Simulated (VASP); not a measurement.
# BePd (P4mm) in VASP: notebook

The runs below take BePd through single point, with PBEsol.

All numbers are computed with VASP 6.6.1; they aren't measurements. Logs are shortened: lines on timing, memory, paths and dates and some standing lists are left out, and cuts for length are marked.

**1. The cell of the first run**

Symmetry: P4mm, No. 99, tetragonal system. Conventional cell: a = 2.813 Å, b = 2.813 Å, c = 2.813 Å, α = 90.00°, β = 90.00°, γ = 90.00°. Within 3.1 Å of Be (site symmetry 4mm) lie 8 Pd at 2.37 to 2.51 Å and 6 Be at 2.81 Å. Within 3.1 Å of Pd (site symmetry 4mm) lie 8 Be at 2.37 to 2.51 Å and 6 Pd at 2.81 Å.

**2. Single point, PBEsol (all Pd atoms moved +0.125 Å, as atom 2 along Cartesian [1 0 0])**

INCAR reads:

```
PREC = Accurate
ENCUT = 520
EDIFF = 1E-7
ISMEAR = 0
SIGMA = 0.15
LREAL = F
LASPH = T
NELM = 100
ALGO = Normal
ISIF = 2
LWAVE = F
LCHARG = F
GGA = PS
NBANDS = 13
```

KPOINTS reads:

```
regular mesh
0
Gamma
  16 16 16
```

POSCAR reads:

```
BePd
1.0
    2.8130000000      0.0000000000      0.0000000000
    0.0000000000      2.8130000000      0.0000000000
    0.0000000000      0.0000000000      2.8130000000
Be Pd
1 1
Direct
    0.0000000000      0.0000000000      0.0000000000
    0.5444365446      0.5000000000      0.5000000000
```

Potentials or basis: VASP PAW PBE potentials, release 64 (Be, Pd).

On the command line:

```console
> cat potpaw_PBE.64/Be/POTCAR potpaw_PBE.64/Pd/POTCAR > POTCAR
> mpirun -np 1 vasp_std > vasp.out
```

OUTCAR:

```text
PREC = Accurate
   ENCUT = 520
   EDIFF = 1E-7
   ISMEAR = 0
   LREAL = F
   LASPH = T
   NELM = 100
   ISIF = 2
   GGA = PS

 ion  position               nearest neighbor table
   1  0.000  0.000  0.000-   2 2.37   2 2.37   2 2.37   2 2.37   2 2.51   2 2.51   2 2.51   2 2.51

   2  0.544  0.500  0.500-   1 2.37   1 2.37   1 2.37   1 2.37   1 2.51   1 2.51   1 2.51   1 2.51

  LATTYP: Found a simple cubic cell.
 ALAT       =     2.8130000000

  Lattice vectors:

 A1 = (   2.8130000000,   0.0000000000,   0.0000000000)
 A2 = (   0.0000000000,   2.8130000000,   0.0000000000)
 A3 = (   0.0000000000,   0.0000000000,   2.8130000000)

Analysis of symmetry for initial positions (statically):
=====================================================================
 Subroutine PRICEL returns:
 Original cell was already a primitive cell.

 Routine SETGRP: Setting up the symmetry group for a
 simple cubic supercell.

 Subroutine GETGRP returns: Found  8 space group operations
 (whereof  8 operations were pure point group operations)
 out of a pool of 48 trial point group operations.

The static configuration has the point symmetry C_4v.

Analysis of symmetry for dynamics (positions and initial velocities):
=====================================================================
 Subroutine PRICEL returns:
 Original cell was already a primitive cell.

 Routine SETGRP: Setting up the symmetry group for a
 simple cubic supercell.

 Subroutine GETGRP returns: Found  8 space group operations
 (whereof  8 operations were pure point group operations)
 out of a pool of 48 trial point group operations.

The dynamic configuration has the point symmetry C_4v.

 Subroutine INISYM returns: Found  8 space group operations
 (whereof  8 operations are pure point group operations),
 and found     1 'primitive' translations

----------------------------------------------------------------------------------------

                                     Primitive cell

  volume of cell :      22.2592

  direct lattice vectors                    reciprocal lattice vectors
     2.813000000  0.000000000  0.000000000     0.355492357  0.000000000  0.000000000
     0.000000000  2.813000000  0.000000000     0.000000000  0.355492357  0.000000000
     0.000000000  0.000000000  2.813000000     0.000000000  0.000000000  0.355492357

  length of vectors
     2.813000000  2.813000000  2.813000000     0.355492357  0.355492357  0.355492357

  position of ions in fractional coordinates (direct lattice)
     0.000000000  0.000000000  0.000000000
     0.544436545  0.500000000  0.500000000

  ion indices of the primitive-cell ions
   primitive index   ion index
                 1           1
                 2           2

----------------------------------------------------------------------------------------

 KPOINTS: regular mesh

Automatic generation of k-mesh.
 Grid dimensions read from file:
 generate k-points for:   16   16   16

 Generating k-lattice:

  Cartesian coordinates                     Fractional coordinates (reciprocal lattice)
     0.022218272  0.000000000  0.000000000     0.062500000  0.000000000  0.000000000
     0.000000000  0.022218272  0.000000000     0.000000000  0.062500000  0.000000000
     0.000000000  0.000000000  0.022218272     0.000000000  0.000000000  0.062500000

  Length of vectors
     0.022218272  0.022218272  0.022218272

  Shift w.r.t. Gamma in fractional coordinates (k-lattice)
     0.000000000  0.000000000  0.000000000

 Subroutine IBZKPT returns following result:
 ===========================================

 Found    405 irreducible k-points:

 Following reciprocal coordinates:
            Coordinates               Weight
  0.000000  0.000000  0.000000      1.000000
  0.062500  0.000000  0.000000      2.000000
  0.000000  0.062500  0.000000      4.000000
  0.125000  0.000000  0.000000      2.000000
  0.000000  0.125000  0.000000      4.000000
  0.187500  0.000000  0.000000      2.000000
[... 16 lines left out ...]
  0.187500  0.062500  0.000000      8.000000
  0.000000  0.187500  0.062500      8.000000
 [... further k-points ...]
   k-points           NKPTS =    405   k-points in BZ     NKDIM =    405   number of bands    NBANDS=     13
   number of dos      NEDOS =    301   number of ions     NIONS =      2
   total plane-waves  NPLWV =  13824
   dimension x,y,z NGX =    24 NGY =   24 NGZ =   24
   dimension x,y,z NGXF=    48 NGYF=   48 NGZF=   48
   ions per type =               1   1
   NGX,Y,Z   is equivalent  to a cutoff of  14.18, 14.18, 14.18 a.u.
   NGXF,Y,Z  is equivalent  to a cutoff of  28.37, 28.37, 28.37 a.u.
 SYSTEM =  unknown system
   PREC   = accura    normal or accurate (medium, high low for compatibility)
   ISTART =      0    job   : 0-new  1-cont  2-samecut
   ICHARG =      2    charge: 1-file 2-atom 10-const
   ISPIN  =      1    spin polarized calculation?
   LNONCOLLINEAR =      F non collinear calculations
   LSORBIT =      F    spin-orbit coupling
   LASPH  =      T    aspherical Exc in radial PAW
   ENCUT  =  520.0 eV  38.22 Ry    6.18 a.u.   5.23  5.23  5.23*2*pi/ulx,y,z
   NELM   =    100;   NELMIN=  2; NELMDL= -5     # of ELM steps
   EDIFF  = 0.1E-06   stopping-criterion for ELM
   LREAL  =      F    real-space projection
   EDIFFG = 0.1E-05   stopping-criterion for IOM
   NSW    =      0    number of steps for IOM
   IBRION =     -1    ionic relax: 0-MD 1-quasi-New 2-CG
   NFREE  =      0    steps in history (QN), initial steepest desc. (CG)
   ISIF   =      2    stress and relaxation
   ISYM   =      2    0-nonsym 1-usesym 2-fastsym
   POTIM  = 0.5000    time-step for ionic-motion
   TEBEG  =    0.0;   TEEND  =   0.0 temperature during run
   PSTRESS=    0.0 pullay stress
   NELECT =      12.0000    total number of electrons
   NUPDOWN=      -1.0000    fix difference up-down
   EMIN   =  10.00;   EMAX   =-10.00  energy-range for DOS
   EFERMI =   0.00;   METHOD = LEGACY
   ISMEAR =     0;   SIGMA  =   0.15  broadening in eV -4-tet -1-fermi 0-gaus
   EFERMI_NEDOS =   21; number of points for ismear=-14 and -15
   IALGO  =     38    algorithm
   IMIX   =      4    mixing-type and parameters
     AMIX     =   0.40;   BMIX     =  1.00
     AMIX_MAG =   1.60;   BMIX_MAG =  1.00
  volume/ion in A,a.u.               =      11.13        75.11
  Fermi-wavevector in a.u.,A,eV,Ry     =   1.332393  2.517857 24.154012  1.775270
  Thomas-Fermi vector in A             =   2.461331
   LORBIT       =      0    0 simple, 1 ext, 2 COOP (PROOUT), +10 PAW based schemes
   GGA     = PS    functional components
   LHFCALC =     F    Hartree Fock is set to
   AEXX    =    0.0000 exact exchange contribution
   IVDW    =     0    specifies the selected vdW correction
   LEPSILON=     F    determine dielectric tensor
   LRPA    =     F    only Hartree local field effects (RPA)
 non-spin polarized calculation
 Gauss-broadening in eV      SIGMA  =   0.15
  energy-cutoff  :      520.00
  volume of cell :       22.26
 maximum number of plane-waves:       624
 NGX is ok and might be reduce to    24
   NGX = 11   NGY = 11   NGZ = 11

 number of electron      12.0000002 magnetization

 Free energy of the ion-electron system (eV)
  ---------------------------------------------------
  ext. energy  EPLUGINS =         0.00000000
  ---------------------------------------------------
  free energy    TOTEN  =       -11.17877901 eV

  energy without entropy =      -11.16951669  energy(sigma->0) =      -11.17414785

 E-fermi :   9.7925     XC(G=0): -12.5002

 val. band max:        9.7916790405   @ k =   0.5000   0.3125   0.1250
 cond. band min:       9.7935413833   @ k =   0.5000   0.0000   0.0000
 fundamental gap:      0.0018623428
 Fermi energy:         9.7925430572

 k-point     1 :       0.0000    0.0000    0.0000
  band No.  band energies     occupation
      1       0.1012      2.00000
      2       4.1567      2.00000
      3       4.1635      2.00000
      4       7.4367      2.00000
      5       7.4426      2.00000
      6       7.4426      2.00000
      7      15.1766      0.00000
      8      15.1766      0.00000
      9      15.2979      0.00000
     10      23.8842      0.00000
     11      24.0867      0.00000
     12      26.4232      0.00000
     13      33.2004      0.00000

 k-point     2 :       0.0625    0.0000    0.0000
  band No.  band energies     occupation
      1       0.1765      2.00000
      2       4.1807      2.00000
      3       4.1965      2.00000
      4       7.3674      2.00000
      5       7.3674      2.00000
      6       7.4420      2.00000
      7      14.9874      0.00000
      8      15.3197      0.00000
      9      15.3197      0.00000
     10      23.9592      0.00000
     11      24.2070      0.00000
     12      26.4513      0.00000
     13      33.0356      0.00000

 k-point     3 :       0.0000    0.0625    0.0000
  band No.  band energies     occupation
      1       0.1769      2.00000
      2       4.1757      2.00000
      3       4.2016      2.00000
      4       7.3565      2.00000
      5       7.3690      2.00000
      6       7.4517      2.00000
      7      14.8583      0.00000
      8      15.3223      0.00000
      9      15.4586      0.00000
     10      23.7933      0.00000
     11      24.3286      0.00000
     12      26.4834      0.00000
     13      33.0204      0.00000

 k-point     4 :       0.1250    0.0000    0.0000
  band No.  band energies     occupation
      1       0.3966      2.00000
      2       4.2302      2.00000
      3       4.3109      2.00000
      4       7.1637      2.00000
      5       7.1637      2.00000
      6       7.4571      2.00000
      7      14.2019      0.00000
      8      15.7270      0.00000
      9      15.7270      0.00000
     10      23.6061      0.00000
     11      24.8911      0.00000
     12      26.6492      0.00000
     13      32.0172      0.00000

 k-point     5 :       0.0000    0.1250    0.0000
  band No.  band energies     occupation
      1       0.3984      2.00000
      2       4.2266      2.00000
      3       4.3149      2.00000
      4       7.1491      2.00000
      5       7.1693      2.00000
      6       7.4675      2.00000
      7      14.0969      0.00000
      8      15.7368      0.00000
      9      15.8573      0.00000
     10      23.4577      0.00000
     11      24.8616      0.00000
     12      26.7874      0.00000
     13      32.0207      0.00000
[... 257 lines left out ...]
 k-point    22 :       0.0625    0.0000    0.1250
  band No.  band energies     occupation
      1       0.4732      2.00000
      2       4.2598      2.00000
      3       4.3403      2.00000
      4       7.0906      2.00000
      5       7.1475      2.00000
      6       7.4075      2.00000
      7      14.1804      0.00000
      8      15.5816      0.00000
      9      15.8649      0.00000
     10      23.6887      0.00000
     11      24.9200      0.00000
     12      26.7239      0.00000
     13      31.4858      0.00000

 k-point    23 :       0.1875    0.0625    0.0000
  band No.  band energies     occupation
      1       0.8197      2.00000
      2       4.3388      2.00000
      3       4.5109      2.00000
      4       6.8061      2.00000
      5       6.8882      2.00000
      6       7.4196      2.00000
      7      13.2750      0.00000
      8      16.0598      0.00000
      9      16.4600      0.00000
     10      23.3262      0.00000
     11      25.3923      0.00000
     12      27.1089      0.00000
     13      30.1168      0.00000

 k-point    24 :       0.0000    0.1875    0.0625
  band No.  band energies     occupation
      1       0.8238      2.00000
      2       4.3374      2.00000
      3       4.5127      2.00000
      4       6.7845      2.00000
      5       6.9003      2.00000
      6       7.4304      2.00000
      7      13.2064      0.00000
      8      16.0495      0.00000
      9      16.5844      0.00000
     10      23.1773      0.00000
     11      25.2726      0.00000
     12      27.3403      0.00000
     13      29.9444      0.00000

 [... further k-points ...]
[... 5 lines left out ...]
  --------------------------------------------------------------------------------------
  -------------------------------------------------------------------------------------
  Total       -0.3696226     -0.2350139     -0.2350139      0.0000000     -0.0000000      0.0000000
  in kB      -26.6047917    -16.9158959    -16.9158959      0.0000000     -0.0000000      0.0000000
  external PRESSURE =     -20.1455278 kB  Pullay stress =       0.0000000 kB

 VOLUME and BASIS-vectors are now :
 -----------------------------------------------------------------------------
  energy-cutoff  :      520.00
  volume of cell :       22.26
      direct lattice vectors                 reciprocal lattice vectors
     2.813000000  0.000000000  0.000000000     0.355492357  0.000000000  0.000000000
     0.000000000  2.813000000  0.000000000     0.000000000  0.355492357  0.000000000
     0.000000000  0.000000000  2.813000000     0.000000000  0.000000000  0.355492357

 POSITION                                       TOTAL-FORCE (eV/Angst)
 -----------------------------------------------------------------------------------
      0.00000      0.00000      0.00000         0.523274      0.000000     -0.000000
      1.53150      1.40650      1.40650        -0.523274     -0.000000      0.000000
 -----------------------------------------------------------------------------------
    total drift:                               -0.000108     -0.000000      0.000001

  FREE ENERGIE OF THE ION-ELECTRON SYSTEM (eV)
  ---------------------------------------------------
  free  energy   TOTEN  =       -11.1787790082 eV

  energy  without entropy=      -11.1695166899  energy(sigma->0) =      -11.17414785
```

Run time: 68 s. Hardware: 1 thread of Intel Xeon 8259CL, shared host; peak memory 0.24 GiB.

What came out:

| Property | Result |
| --- | --- |
| Free energy | -11.1788 eV |
| Pressure | -2.0 GPa |
| Largest force | 0.523 eV/Å |
| Band gap on the k mesh | zero (bands 6 and 7 overlap by 5.94 eV) |

Forces in eV/Å, atoms in the order of the input:
```
Be   0.523  0.000  0.000
Pd  -0.523  0.000  0.000
```

Caveat: the cell differs from its parent crystal (all Pd atoms moved +0.125 Å, as atom 2 along Cartesian [1 0 0]); the PAW data sets were made with another functional, which shifts forces and pressure a little.

**3. Single point, PBEsol (all Pd atoms moved +0.075 Å, as atom 2 along Cartesian [1 0 0])**

INCAR reads:

```
SYSTEM = BePd
PREC = Accurate
ENCUT = 520
EDIFF = 1E-7
ISMEAR = 0
SIGMA = 0.15
LREAL = .FALSE.
LASPH = .TRUE.
NELM = 80
ALGO = Normal
ISIF = 2
LWAVE = .FALSE.
LCHARG = .FALSE.
GGA = PS
NBANDS = 13
```

KPOINTS reads:

```
Automatic mesh
0
G
  16 16 16
  0 0 0
```

POSCAR: that of step 2 with these lines changed.

```diff
@@ -9,2 +9,2 @@
     0.0000000000      0.0000000000      0.0000000000
-    0.5444365446      0.5000000000      0.5000000000
+    0.5266619268      0.5000000000      0.5000000000
```

Potentials or basis: VASP PAW PBE potentials, release 64 (Be, Pd).

On the command line:

```console
> cat potpaw_PBE.64/Be/POTCAR potpaw_PBE.64/Pd/POTCAR > POTCAR
> mpirun -np 1 vasp_std > vasp.out
```

Run time: 72 s. Hardware: 1 thread of Intel Xeon 8259CL, shared host; peak memory 0.24 GiB.

The run converged. Its results:

| Item | Value |
| --- | --- |
| Free energy | -11.1997 eV |
| Pressure | -2.6 GPa |
| Largest force | 0.314 eV/Å |
| Band gap on the k mesh | zero (bands 6 and 7 overlap by 6.01 eV) |

Forces on the atoms (eV/Å):
```
Be   0.314  0.000  0.000
Pd  -0.314  0.000  0.000
```

Stress tensor (GPa, compression positive):
```
-2.80  0.00  0.00
 0.00 -2.45  0.00
 0.00  0.00 -2.45
```

Levels at points of the mesh, in eV from the Fermi level:
| k point | band 2 | band 3 | band 4 | band 5 | band 6 | band 7 | band 8 | band 9 | band 10 | band 11 |
| --- | --- | --- | --- | --- | --- | --- | --- | --- | --- | --- |
| (0.00, 0.00, 0.00) | -5.62 | -5.62 | -2.34 | -2.34 | -2.34 | 5.38 | 5.38 | 5.42 | 14.21 | 14.28 |
| (0.50, 0.00, 0.00) | -5.13 | -4.70 | -3.89 | -3.89 | -2.20 | -0.02 | 10.20 | 10.20 | 11.40 | 14.67 |
| (0.00, 0.50, 0.00) | -5.13 | -4.71 | -3.90 | -3.87 | -2.19 | -0.03 | 9.99 | 10.24 | 11.61 | 14.54 |
| (0.50, 0.50, 0.00) | -4.91 | -3.37 | -3.35 | -1.87 | -1.85 | -1.30 | 5.43 | 6.04 | 8.82 | 15.76 |
| (0.00, 0.50, 0.50) | -4.89 | -3.37 | -3.37 | -1.85 | -1.85 | -1.30 | 5.44 | 6.03 | 8.88 | 15.77 |
| (0.50, 0.50, 0.50) | -6.40 | -6.40 | -1.23 | -1.22 | 4.71 | 5.45 | 5.45 | 5.57 | 6.82 | 6.85 |

Caveat: the cell differs from its parent crystal (all Pd atoms moved +0.075 Å, as atom 2 along Cartesian [1 0 0]); the PAW data sets were made with another functional, which shifts forces and pressure a little.

**4. Single point, PBEsol (all Pd atoms moved +0.025 Å, as atom 2 along Cartesian [1 0 0])**

INCAR reads:

```
SYSTEM = BePd
PREC = Accurate
ENCUT = 520
EDIFF = 1E-6
ISMEAR = 0
SIGMA = 0.15
LREAL = .False.
LASPH = .True.
NELM = 60
ALGO = Normal
ISIF = 2
LWAVE = .False.
LCHARG = .False.
GGA = PS
NBANDS = 13
```

KPOINTS reads:

```
Automatic mesh
0
Gamma
  16 16 16
  0 0 0
```

POSCAR: that of step 3 with these lines changed.

```diff
@@ -9,2 +9,2 @@
     0.0000000000      0.0000000000      0.0000000000
-    0.5266619268      0.5000000000      0.5000000000
+    0.5088873089      0.5000000000      0.5000000000
```

On the command line:

```console
> cat potpaw_PBE.64/Be/POTCAR potpaw_PBE.64/Pd/POTCAR > POTCAR
> mpirun -np 1 vasp_std > vasp.out
```

It took 72 s on 1 thread of Intel Xeon 8259CL, shared host; peak memory 0.25 GiB.

The run converged. Its results:

| Item | Value |
| --- | --- |
| Free energy | -11.2101 eV |
| Pressure | -2.9 GPa |
| Largest force | 0.104 eV/Å |
| Band gap on the k mesh | zero (bands 6 and 7 overlap by 6.05 eV) |

Forces in eV/Å, atoms in the order of the input:
```
Be   0.104  0.000  0.000
Pd  -0.104  0.000  0.000
```

Levels at points of the mesh, in eV from the Fermi level:
| k point | band 3 | band 4 | band 5 | band 6 | band 7 | band 8 | band 9 | band 10 |
| --- | --- | --- | --- | --- | --- | --- | --- | --- |
| (0.00, 0.00, 0.00) | -5.61 | -2.33 | -2.33 | -2.33 | 5.37 | 5.37 | 5.38 | 14.26 |
| (0.50, 0.00, 0.00) | -4.70 | -3.88 | -3.88 | -2.19 | -0.02 | 10.23 | 10.23 | 11.39 |
| (0.00, 0.50, 0.00) | -4.71 | -3.88 | -3.88 | -2.19 | -0.02 | 10.20 | 10.23 | 11.42 |
| (0.50, 0.50, 0.00) | -3.35 | -3.35 | -1.87 | -1.87 | -1.29 | 5.44 | 6.05 | 8.81 |
| (0.00, 0.50, 0.50) | -3.35 | -3.35 | -1.87 | -1.87 | -1.29 | 5.44 | 6.05 | 8.81 |
| (0.50, 0.50, 0.50) | -6.40 | -1.22 | -1.22 | 4.76 | 5.55 | 5.55 | 5.56 | 6.75 |

Caveat: the cell differs from its parent crystal (all Pd atoms moved +0.025 Å, as atom 2 along Cartesian [1 0 0]); the PAW data sets were made with another functional, which shifts forces and pressure a little.

**5. The runs side by side**

```csv
cell,gap on the mesh (eV),pressure (GPa),largest force (eV/Å)
"as given, atomic positions A",none,-2.0,0.52
"as given, atomic positions B",none,-2.6,0.31
"as given, atomic positions C",none,-2.9,0.10
```

Alike in all rows: task single point; level PBEsol; potentials or basis VASP PAW PBE potentials, release 64 (Be, Pd); no spin polarisation; k mesh 16 × 16 × 16; cutoff (eV) 520; smearing gaussian 0.15 eV.

Caveats: the PAW data sets were made with another functional, which shifts forces and pressure a little.

Absolute energies hang on the potentials; compare differences alone.
